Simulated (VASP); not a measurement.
## PdPt under changes of volume

One of the cells (15.419 Å³/atom); the others are scaled copies at fixed shape and fractional positions:

```xyz
2
Lattice="1.3926 0.8040 4.5906 -1.3926 0.8040 4.5906 0.0000 -1.6080 4.5906" Properties=species:S:1:pos:R:3 pbc="T T T"
Pt    0.0000    0.0000    6.8859
Pd    0.0000    0.0000    0.0000
```

The cell comes from a database or a generator and needn't be the stable form of this composition.

```yaml
Program: VASP 6.6.1
Functional: PBE
Potentials_or_basis: VASP PAW PBE potentials, release 64 (Pt, Pd)
Cutoff: 520 eV
k_mesh: 11 × 11 × 11
Occupations: fermi-dirac, width 0.05 eV
Spin: no spin polarisation
```

```csv
volume (Å³/atom),energy over the lowest point (meV/atom),pressure (GPa)
14.210,69.99,20.8
14.512,?,?
14.814,15.07,8.8
15.419,0.00,-0.4
15.721,4.42,-4.2
16.024,15.55,-7.5
```

Problem. What does the run at 14.512 Å³/atom give?

Solution. Energy over the lowest point 36.88 meV/atom; pressure 14.5 GPa.

Worked out: A Birch-Murnaghan fit of order 3 (a polynomial in V^(-2/3)) to the other rows has its minimum at 15.39 Å³/atom with B0 = V·E''(V) = 208 GPa and B' = 5.8 at fixed shape and positions, which overstates the stiffness. It gives 36.87 meV/atom at 14.512 Å³/atom, against the run's 36.88, and -dE/dV = 14.4 GPa, against 14.5.

Energies are extrapolated to zero smearing.

Time and hardware: 6 timed runs behind this (PBE equation of state; inputs of 2 atoms) took 48 to 65 s of wall time each (median 49 s), on one MPI rank of Intel Xeon 6975P-C (Granite Rapids). Launch command: `mpirun -np 1 vasp_std > vasp.out`. The hosts were shared with other jobs, which can slow a run.
